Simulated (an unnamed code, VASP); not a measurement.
**Cross-check of CuCl between VASP and the unnamed code**

Aim: how closely do two programs agree when they are given the same cell, functional and k mesh? The two relaxations start from unlike cells of this crystal (the structure described is the unnamed code's start), so only their ends are compared.

Main program and level: unnamed code; plane waves, with VASP 6.6.1 beside it; PBE with D3(BJ).

## 1. The starting structure

It takes space group P6_3mc (No. 186, hexagonal). The conventional cell has a = 3.910 Å, b = 3.910 Å, c = 6.420 Å, α = 90.00°, β = 90.00°, γ = 120.00°. Nearest to Cu lie 4 Cl at 2.38 to 2.47 Å. Nearest to Cl lie 4 Cu at 2.38 to 2.47 Å. Farther neighbours and most contacts between anions are not listed.

Structure file:

```
Cu Cl
1.0
     3.91000    0.00000    0.00000
    -1.95500    3.38616    0.00000
     0.00000    0.00000    6.42000
Cu Cl
2 2
Cartesian
  0.0000 2.2574 0.0000
  1.9550 1.1287 3.2100
  0.0000 2.2574 2.4717
  1.9550 1.1287 5.6817
```

## 2. VASP: relaxation of cell and atoms, PBE with D3(BJ)

The relaxed volume is the usual yardstick between codes: in a stiff, nearly cubic crystal its relative difference is about their pressure difference at one cell divided by the bulk modulus.

Lines of VASP's logs that name or quote its potential files are left out.

INCAR reads:

```
SYSTEM = CuCl
PREC = Accurate
ENCUT = 600
EDIFF = 1E-07
NELM = 120
ISMEAR = 0
SIGMA = 0.02
LREAL = .FALSE.
ALGO = Normal
GGA = PE
IVDW = 12
NBANDS = 24
LASPH = .TRUE.
LORBIT = 11
LWAVE = .FALSE.
LCHARG = .FALSE.
ISIF = 3
IBRION = 2
NSW = 80
EDIFFG = -0.005
GGA_COMPAT = .FALSE.
NELMIN = 4
EFERMI = MIDGAP
KPAR = 2
```

POSCAR reads:

```
CuCl
1.0
    3.7438104072      0.0000000000      0.0000000000
   -1.8719052036      3.2422346325      0.0000000000
    0.0000000000      0.0000000000      6.2721916143
Cu Cl
2 2
Direct
    0.3333334318      0.6666668635      0.0100220532
    0.6666667159      0.3333334318      0.5100220532
    0.3333334318      0.6666668635      0.3749779468
    0.6666667159      0.3333334318      0.8749779468
```

KPOINTS reads:

```
Automatic mesh
0
Gamma
9 9 6
0 0 0
```

PAW data sets: Cu and Cl (PBE family, release 64).

On the command line:

```
$ mpirun -np 2 vasp_std
```

Numbers of over 12 decimals in the logs are rounded to 6 here.

The program printed:

```text
[banner, memory and clock lines left out]
running    2 mpi-ranks, on    1 nodes
 distrk:  each k-point on    1 cores,    2 groups
 distr:  one band on    1 cores,    1 groups

 POSCAR found type information on POSCAR CuCl
 POSCAR found :  2 types and       4 ions
 LDA part: xc-table for (Slater+PW92), standard interpolation
 POSCAR, INCAR and KPOINTS ok, starting setup
 FFT: planning ... GRIDC
 FFT: planning ... GRID_SOFT
 FFT: planning ... GRID
 WAVECAR not read
 entering main loop
       N       E                     dE             d eps       ncg     rms          rms(c)
DAV:   1     0.325518852305E+03    0.32552E+03   -0.18015E+04  2304   0.211E+03
DAV:   2     0.288553820809E+02   -0.29666E+03   -0.28410E+03  2368   0.391E+02
DAV:   3    -0.115276547355E+02   -0.40383E+02   -0.39678E+02  3368   0.161E+02
DAV:   4    -0.130428481600E+02   -0.15152E+01   -0.15123E+01  2976   0.306E+01
DAV:   5    -0.130998278213E+02   -0.56980E-01   -0.56954E-01  3512   0.521E+00    0.791E+00
DAV:   6    -0.128062659544E+02    0.29356E+00   -0.47487E+00  3632   0.461E+01    0.484E+00
DAV:   7    -0.126538188672E+02    0.15245E+00   -0.15126E+00  2976   0.266E+01    0.284E+00
DAV:   8    -0.126505445407E+02    0.32743E-02   -0.34409E-02  3472   0.166E+00    0.764E-01
DAV:   9    -0.126486103585E+02    0.19342E-02   -0.14521E-02  3672   0.247E+00    0.107E-01
DAV:  10    -0.126488609752E+02   -0.25062E-03   -0.15978E-03  3344   0.372E-01    0.628E-02
DAV:  11    -0.126489791126E+02   -0.11814E-03   -0.40102E-04  3648   0.317E-01    0.300E-02
DAV:  12    -0.126489730404E+02    0.60721E-05   -0.40719E-05  3856   0.977E-02    0.253E-02
DAV:  13    -0.126489711484E+02    0.18920E-05   -0.13791E-05  3768   0.691E-02    0.510E-03
DAV:  14    -0.126489721345E+02   -0.98609E-06   -0.48203E-06  3224   0.142E-02    0.571E-03
DAV:  15    -0.126489718242E+02    0.31039E-06   -0.32073E-07  2640   0.516E-03    0.218E-03
DAV:  16    -0.126489716389E+02    0.18527E-06   -0.17806E-07  2120   0.947E-03    0.753E-04
DAV:  17    -0.126489716492E+02   -0.10290E-07   -0.12033E-07  1608   0.314E-03
   1 F= -.13817393E+02 E0= -.13817393E+02  d E =-.138174E+02
 curvature:   0.00 expect dE= 0.000E+00 dE for cont linesearch  0.000E+00
 trial: gam= 0.00000 g(F)=  0.106E-05 g(S)=  0.151E-04 ort = 0.000E+00 (trialstep = 0.100E+01)
 search vector abs. value=  0.162E-04
 bond charge predicted
       N       E                     dE             d eps       ncg     rms          rms(c)
DAV:   1    -0.126501098702E+02   -0.11382E-02   -0.50113E-03  2760   0.119E+00    0.127E-01
DAV:   2    -0.126499218701E+02    0.18800E-03   -0.23243E-03  2784   0.103E+00    0.405E-02
DAV:   3    -0.126498570409E+02    0.64829E-04   -0.38615E-04  2896   0.479E-01    0.219E-02
DAV:   4    -0.126498504963E+02    0.65446E-05   -0.27703E-05  3680   0.417E-02    0.123E-02
DAV:   5    -0.126498488816E+02    0.16147E-05   -0.21514E-06  3664   0.327E-02    0.633E-03
DAV:   6    -0.126498476129E+02    0.12688E-05   -0.91334E-07  3528   0.115E-02    0.131E-03
DAV:   7    -0.126498477017E+02   -0.88867E-07   -0.76138E-08  1600   0.302E-03
   2 F= -.13817399E+02 E0= -.13817399E+02  d E =-.512278E-05
 trial-energy change:   -0.000005  1 .order   -0.000006   -0.000016    0.000003
 step:   0.7548(harm=  0.8295)  dis= 0.00009  next Energy=   -13.817399 (dE=-0.555E-05)
 reached required accuracy - stopping structural energy minimisation
```

Hardware: 2 MPI ranks of Intel Xeon Platinum 8488C (Sapphire Rapids), shared host.

OUTCAR, selected parts (step 2):

```text
ion  position               nearest neighbor table
   1  0.333  0.667  0.010-   3 2.29   4 2.32   4 2.32   4 2.32
   2  0.667  0.333  0.510-   4 2.29   3 2.32   3 2.32   3 2.32
   3  0.333  0.667  0.375-   1 2.29   2 2.32   2 2.32   2 2.32
   4  0.667  0.333  0.875-   2 2.29   1 2.32   1 2.32   1 2.32

  LATTYP: Found a hexagonal cell.
 ALAT       =     3.7438104072
 C/A-ratio  =     1.6753496925

 Subroutine GETGRP returns: Found 12 space group operations
 (whereof  6 operations were pure point group operations)

The static configuration has the point symmetry C_3v.
 The point group associated with its full space group is C_6v.

 Found     48 irreducible k-points:

   k-points           NKPTS =     48   k-points in BZ     NKDIM =     48   number of bands    NBANDS=     24

   dimension x,y,z NGX =    30 NGY =   30 NGZ =   50
   dimension x,y,z NGXF=    60 NGYF=   60 NGZF=  100

   ENCUT  =  600.0 eV  44.10 Ry    6.64 a.u.   7.48  7.48 12.53*2*pi/ulx,y,z

   NELECT =      36.0000    total number of electrons

 k-points in reciprocal lattice and weights: Automatic mesh
   0.00000000  0.00000000  0.00000000       0.002
   0.11111111 -0.00000000  0.00000000       0.012
   0.22222222 -0.00000000  0.00000000       0.012
   0.33333333  0.00000000  0.00000000       0.012
   0.44444444 -0.00000000  0.00000000       0.012
   0.11111111  0.11111111  0.00000000       0.012
   0.22222222  0.11111111  0.00000000       0.025
   0.33333333  0.11111111  0.00000000       0.025
   0.44444444  0.11111111  0.00000000       0.012
[...]
0.33333333  0.22222222  0.50000000       0.025
   0.33333333  0.33333333  0.50000000       0.004

 Edisp (eV)   -1.16842

 average (electrostatic) potential at core
       1 -65.7582       2 -65.7582       3 -92.8645       4 -92.8645

 E-fermi :   4.6103

 k-point     1 :       0.0000    0.0000    0.0000
  band No.  band energies     occupation
    ...
     14       3.6290      2.00000
     15       3.6290      2.00000
     16       4.2385      2.00000
     17       4.2782      2.00000
     18       4.2782      2.00000
     19       4.9424      0.00000
     20       7.2883      0.00000
     21      10.9722      0.00000
     22      11.1572      0.00000
     23      11.1572      0.00000
    ...

 k-point     2 :       0.1111   -0.0000    0.0000
  band No.  band energies     occupation
    ...
     14       3.4903      2.00000
     15       3.5593      2.00000
     16       4.0269      2.00000
     17       4.1923      2.00000
     18       4.2306      2.00000
     19       5.4508      0.00000
     20       7.6877      0.00000
     21      10.5887      0.00000
     22      11.1611      0.00000
     23      11.2353      0.00000
    ...

 k-point     3 :       0.2222   -0.0000    0.0000
  band No.  band energies     occupation
    ...
     14       3.2299      2.00000
     15       3.3936      2.00000
     16       3.7092      2.00000
     17       4.0276      2.00000
     18       4.0973      2.00000
     19       6.3721      0.00000
     20       8.4016      0.00000
     21       9.7027      0.00000
     22      10.7975      0.00000
     23      11.4501      0.00000
    ...

 Edisp (eV)   -1.16755

  Total      -0.00461    -0.00461    -0.00942     0.00000     0.00000     0.00000
  in kB      -0.09703    -0.09703    -0.19803     0.00000     0.00000     0.00000
  external pressure =       -0.13 kB  Pullay stress =        0.00 kB

  energy-cutoff  :      600.00
  volume of cell :       76.19
      direct lattice vectors                 reciprocal lattice vectors
     3.744912335  0.000000000  0.000000000     0.267028948  0.154169248 -0.000000000
    -1.872456168  3.243188930 -0.000000000    -0.000000000  0.308338497 -0.000000000
     0.000000000  0.000000000  6.272797723    -0.000000000  0.000000000  0.159418499

 POSITION                                       TOTAL-FORCE (eV/Angst)
 -----------------------------------------------------------------------------------
      0.00000      2.16213      0.06298        -0.000000      0.000000      0.000652
      1.87246      1.08106      3.19938        -0.000000      0.000000      0.000652
      0.00000      2.16213      2.35205         0.000000      0.000000     -0.000652
      1.87246      1.08106      5.48845        -0.000000     -0.000000     -0.000652
 -----------------------------------------------------------------------------------
    total drift:                               -0.000000     -0.000639      0.000091

  FREE ENERGIE OF THE ION-ELECTRON SYSTEM (eV)
  ---------------------------------------------------
  free  energy   TOTEN  =       -13.8173985146 eV

  energy  without entropy=      -13.8173985146  energy(sigma->0) =      -13.81739851

 reached required accuracy - stopping structural energy minimisation

 total charge
# of ion       s       p       d       tot
------------------------------------------
    1        0.287   0.277   9.385   9.949
    2        0.287   0.277   9.385   9.949
    3        1.586   3.513   0.000   5.099
    4        1.586   3.513   0.000   5.099
--------------------------------------------------
tot          3.745   7.581  18.770  30.096

[... 3 further parts left out ...]
```

CONTCAR:

```
CuCl
   1.00000000000000
     3.7449123350250728    0.0000000000000000    0.0000000000000000
    -1.8724561675125364    3.2431889297361520   -0.0000000000000000
     0.0000000000000000    0.0000000000000000    6.2727977227361036
  Cu              Cl
     2     2
Direct
     0.3333334317999999    0.6666668634999979    0.0100401068422569
     0.6666667158999999    0.3333334317999999    0.5100401068422570
     0.3333334317999999    0.6666668634999979    0.3749598931577411
     0.6666667158999999    0.3333334317999999    0.8749598931577410
```

## 3. The unnamed code: relaxation of cell and atoms, PBE with D3(BJ)

The unnamed code runs on its default PAW (the set named soft_2) files.

Its own start cell and the same functional, mesh and smearing now go to the unnamed code, which takes its cutoff from its data sets.

input.yaml reads:

```yaml
crystal:
  lattice:
    - [3.91, 0.0, 0.0]
    - [-1.955, 3.3861593288, 0.0]
    - [0.0, 0.0, 6.42]
  atoms:
    - { symbol: Cu, position: [0.3333333333, 0.6666666667, 0.0] }
    - { symbol: Cu, position: [0.6666666667, 0.3333333333, 0.5] }
    - { symbol: Cl, position: [0.3333333333, 0.6666666667, 0.385] }
    - { symbol: Cl, position: [0.6666666667, 0.3333333333, 0.885] }
kpoints:
  mp_grid: { grid: [9, 9, 6] }
hamiltonian:
  xc: pbe
  dispersion: d3bj
scf:
  occupations: { method: gaussian, width: 0.02 }
output:
  forces: true
  stress: true
  eigenvalues: true
relax:
  adjacent_minimum: "off"
  f_tol: 0.005
  max_steps: 60
  cell: { stress_tol: 0.03 }
```

On the command line:

```
$ dft run input.yaml --threads 4 --pin off --max-ram 8192MiB --backend cpu --events-out ev --progress --plain --runs-dir out
```

The program printed:

```text
Engine: dft, x86_64-unknown-linux-gnu
Pseudopotentials: kind: paw
Pseudopotential: Cu, paw, valence charge 19, recommended cutoff 420 eV (normal), Cu.paw
Pseudopotential: Cl, paw, valence charge 7, recommended cutoff 420 eV (normal), Cl.paw
Functional definition: PBE
  parameter kappa = 0.804
  parameter beta = 0.066725
  exchange = pbe_x(kappa = kappa, mu = beta*pi^2/3)
  correlation = pbe_c(beta = beta)
Crystal: 4 atoms, lattice volume = 85.000 Å³
Basis set: ecut = 420 eV, 1689 PW (Γ), exchange–correlation on 54×54×90 points (8 copies of the dense FFT grid, shifted against one another)
Bands: 32, of which v1, the nominal top of the filled ones, is band 26 counted from 1 (25 counted from 0)
Symmetry: 12 space group operations
Space group: P63mc (ITA 186), of the structure as read, at distance tolerance 4.4e-5 Å
k-points: 48 of 486 (time reversal used)
Non-local potential: Cu, projectors of the file, l = 0: 3, l = 1: 2, l = 2: 3, l = 3: 1
Non-local potential: Cl, projectors of the file, l = 0: 2, l = 1: 2, l = 2: 2
PAW form: soft (Blöchl's): semilocal exchange-correlation on the pseudo side does not see the compensation charge
PAW one-centre angular grid: Cu, 590 points (default); XC on 64 Gauss nodes
PAW one-centre angular grid: Cl, 110 points (default); XC on 64 Gauss nodes
Initial density: superposition of atomic densities (neutral atoms: chi_scale 0, normalization atom), corrected by the library's trained network
Initial wavefunctions: pseudopotential atomic-orbital guess
Functional: x = pbe(κ = 0.804, μ = 0.219515), c = pbe(β = 0.066725)
SCF iter   1: F=—  HF=-15411.841590 eV  |F-HF|=—  |Δ(HF+E_count)|=         —  Δρ=1.50e-3  dr2=1.17e-3  ethr=1.77e-3  ⟨swp⟩=6.6  Hψ=6681  notcnv=0
preconditioner: auto → Resta (q_TF=auto, 2.514 Å⁻¹)  ε∞=7.7  [insulator: Δε(μ)=0.455 eV  Ē_g=9.313 eV  σ=0.020 eV  W_gap=1.00  n_scr=22 (ndim 8)  ℏωp=24.2 eV  f_vac=0.165  D(μ)=0.00/eV (n_scr^D=0)  ε∞_Penn≈7.7]
SCF iter   2: F=—  HF=-15411.842044 eV  |F-HF|=—  |Δ(HF+E_count)|=   4.54e-4  Δρ=9.54e-4  dr2=4.35e-4  ethr=2.24e-6  ⟨swp⟩=3.2  Hψ=3748  notcnv=0  defer=91
SCF iter   3: F=—  HF=-15411.841896 eV  |F-HF|=—  |Δ(HF+E_count)|=   1.48e-4  Δρ=3.82e-4  dr2=1.15e-4  ethr=8.36e-7  ⟨swp⟩=2.5  Hψ=2621  notcnv=0  defer=91
SCF iter   4: F=—  HF=-15411.841921 eV  |F-HF|=—  |Δ(HF+E_count)|=   2.43e-5  Δρ=1.18e-4  dr2=1.78e-5  ethr=2.22e-7  ⟨swp⟩=2.4  Hψ=2100  notcnv=0  defer=91
SCF iter   5: F=—  HF=-15411.841925 eV  |F-HF|=—  |Δ(HF+E_count)|=   4.28e-6  Δρ=5.21e-5  dr2=3.29e-6  ethr=3.43e-8  ⟨swp⟩=2.0  Hψ=2171  notcnv=0  defer=91
SCF iter   6: F=—  HF=-15411.841928 eV  |F-HF|=—  |Δ(HF+E_count)|=   2.94e-6  Δρ=1.64e-5  dr2=2.32e-7  ethr=6.33e-9  ⟨swp⟩=2.0  Hψ=2166  notcnv=0  defer=91
SCF iter   7: F=-15411.841928 eV  HF=-15411.841928 eV  |F-HF|=1.79e-8  |Δ(HF+E_count)|=   2.60e-7  Δρ=5.78e-6  dr2=2.71e-8  ethr=1.92e-10  ⟨swp⟩=7.2  Hψ=6792  notcnv=0
SCF 1 converged in 7 iterations: F = -15411.841928 eV  dr2 = 2.71e-8
  greatest PAW one-centre occupation: 1.000 electrons in one spin orbital (limit 2), on the Cu atom at site 0 (counted from 0), in its partial waves of l = 0
relax step   1: F+E_penalty+E_count = -15411.84192815 eV  Δ(F+E_penalty+E_count) = +0.000e0 eV  max|allowed force component| = 4.619e-2 eV/Å  Δτ_max = 0.0000 Å  P = -4.600 GPa  Ω = 85.000 Å³  (7 SCF iters, dr2 threshold 1.00e-7 eV, accepted)
[...]
relax step   5: F+E_penalty+E_count = -15412.00069292 eV  Δ(F+E_penalty+E_count) = -1.270e-3 eV  max|allowed force component| = 4.877e-3 eV/Å  Δτ_max = 0.0149 Å  P = +0.019 GPa  Ω = 75.916 Å³  energy of the carried Pulay correction = +3.065e-3 eV  (6 SCF iters, dr2 threshold 1.59e-7 eV, accepted)
[...]
relax step   6: F+E_penalty+E_count = -15412.00074511 eV  Δ(F+E_penalty+E_count) = -5.219e-5 eV  max|allowed force component| = 5.539e-4 eV/Å  Δτ_max = 0.0035 Å  P = +0.002 GPa  Ω = 75.924 Å³  energy of the carried Pulay correction = +3.062e-3 eV  (6 SCF iters, dr2 threshold 4.29e-9 eV, accepted)
[...]
relax step   7: F+E_penalty+E_count = -15411.99710490 eV  Δ(F+E_penalty+E_count) = +3.640e-3 eV  max|allowed force component| = 7.149e-4 eV/Å  Δτ_max = 0.0000 Å  P = +0.015 GPa  Ω = 75.924 Å³  stress off target by 2.38e-2 GPa  SCF on the basis re-selected at this cell (its energy is not comparable with the rows above)  (8 SCF iters)
basis re-selected at this cell: Δ(F+E_penalty+E_count) = +3.640e-3 eV, ΔP = +0.013 GPa vs the last step (what re-selecting the basis moved, of the pressure what is left beyond the Pulay correction that the steps carried, after the strain that the cell walked since its last selection, with what the two solves' SCF thresholds leave and, on support functions, any second-order correction that the steps lacked; it is no m [...]
SCF converged after 8 iterations
Free energy (F): -15411.997105 eV
Harris-Foulkes:  -15411.997105 eV  (|F-HF|=1.82e-12)
Internal energy: -15411.997105 eV  (E = F + TS)
E sigma→0 (E₀):  -15411.997105 eV
Fermi energy:    8.278748 eV
--- Per-component energies (eV) ---
  E_band       = -1014.841030
  E_kinetic    = 925.437055
  E_local      = -11607.422935  (includes V_loc(G=0)·N_el)
  E_nonlocal   = 871.708676
  E_hartree    = 5108.639473
  E_xc         = -388.833088
  E_vxc        = -469.291396  (∫ρ·V_xc dr)
  E_paw        = -4674.336552  (= ΣΔE_a)
  E_vpaw       = -952.552243  (= ΣTr[D̂ρ^β])
  E_aug_tail   = 0.000714  (compensation charges beyond the density's cutoff)
  E_ewald      = -5646.018277
  E_disp       = -1.172170  (pairwise vdW)
  E_smearing   = -0.000000  (= −TS)
  E_closure    = -0.000000  (closes the sum)
  Σ components = -15411.997105   (vs F -15411.997105, Δ=0.00e0)
--- Forces (eV/Å), atoms counted from 1 ---
  atom   1  Cu     0.00000000     0.00000000     0.00071494
  atom   2  Cu     0.00000000    -0.00000000     0.00071494
  atom   3  Cl     0.00000000    -0.00000000    -0.00071493
  atom   4  Cl     0.00000000     0.00000000    -0.00071493
  max |Σ_I F_I| component: 1.87e-8 eV/Å
--- Stress (GPa, compression-positive) ---
        0.009853       0.000000       0.000000
        0.000000       0.009853       0.000000
        0.000000       0.000000       0.023844
  P = ⅓ Tr σ = 0.0145 GPa (0.145 kbar)
--- Band table (eV; the first three rows and the last of 48) ---
  k-point 0: bands = [... 22 lower, 7.2906, 7.9051, 7.9468, 7.9468, 8.6103, 10.9358, 14.5340, 14.7147, ... 2 higher]
  k-point 1: bands = [... 22 lower, 7.3264, 7.6724, 7.8966, 7.8966, 9.0003, 10.9035, 14.3368, 14.6762, ... 2 higher]
  k-point 2: bands = [... 22 lower, 7.4321, 7.4321, 7.7634, 7.7634, 9.7039, 10.7559, 13.9825, 14.1754, ... 2 higher]
  k-point 47: bands = [... 22 lower, 6.7352, 6.7352, 7.0874, 7.0874, 12.3933, 12.3933, 13.5208, 13.5208, ... 2 higher]
--- Relaxed structure (6 steps of the walk, 6 accepted, 1 SCFs on fresh bases) ---
  F+E_penalty+E_count = -15411.99710490 eV   max|allowed force component| = 7.149e-4 eV/Å   (the final SCF, on the basis selected at the relaxed cell)
  cell:  # Å, volume = 75.9243 Å³
    - [3.741356, 0, 0.0]
    - [-1.870678, 3.240109, -4.233367093225593e-18]
    - [0, -8.026266368319787e-18, 6.263139]
  atoms:
    - { symbol: Cu, position: [0.333333, 0.666667, 0.00996324] }
    - { symbol: Cu, position: [0.666667, 0.333333, 0.509963] }
    - { symbol: Cl, position: [0.333333, 0.666667, 0.375037] }
    - { symbol: Cl, position: [0.666667, 0.333333, 0.875037] }
```

The job ended after 10 s (4 threads of Intel Xeon 6975P-C (Granite Rapids), shared host; peak memory 0.52 GiB).

## 4. Comparison

Known differences besides the potentials themselves: the data sets hold 52 valence electrons in the unnamed code (on its default PAW (the set named soft_2) files) and 36 in VASP; the cutoff is 420 eV in the unnamed code and 600 eV in VASP; the unnamed code adds a Pulay correction to the stress that steers its cell, VASP none. Total energies have different zeros and are not compared.

Compared:

```csv
quantity,unnamed code,VASP,difference
volume (Å³),75.92,76.19,-0.34 %
"edge a after relaxation, in the typed setting (Å)",3.741,3.745,-0.09 %
"edge c after relaxation, in the typed setting (Å)",6.263,6.273,-0.15 %
```

## 5. What came out

* difference in volume (relaxation of cell and atoms, PBE with D3(BJ)): -0.34 %

In words: The difference in volume is -0.34 % (relaxation of cell and atoms, PBE with D3(BJ)), within the 1.2 % picked in this series as the mark of a large difference, as far as the stopping tolerances let one tell. The data sets hold unlike numbers of valence electrons (52 in the unnamed code and 36 in VASP), so part of the differences may come from the potentials. Such differences can come from data sets, numerical settings and the points named under the comparisons, not from the functional's error against experiment.

[Lines on the potential files, build, host, timing and source positions are cut from VASP's logs without a mark.]

[Logs are printed without paths, hosts, clocks, repeated set-up lines and the standing remarks that a program may print on its own settings, such as how far it seeks lower states.]

[Hosts, paths, dates, database ids (printed as entryN), source tags and the programs' standing remarks are cut or masked in the printed files.]

[VASP runs that did not converge can be left out without a line of their own.]
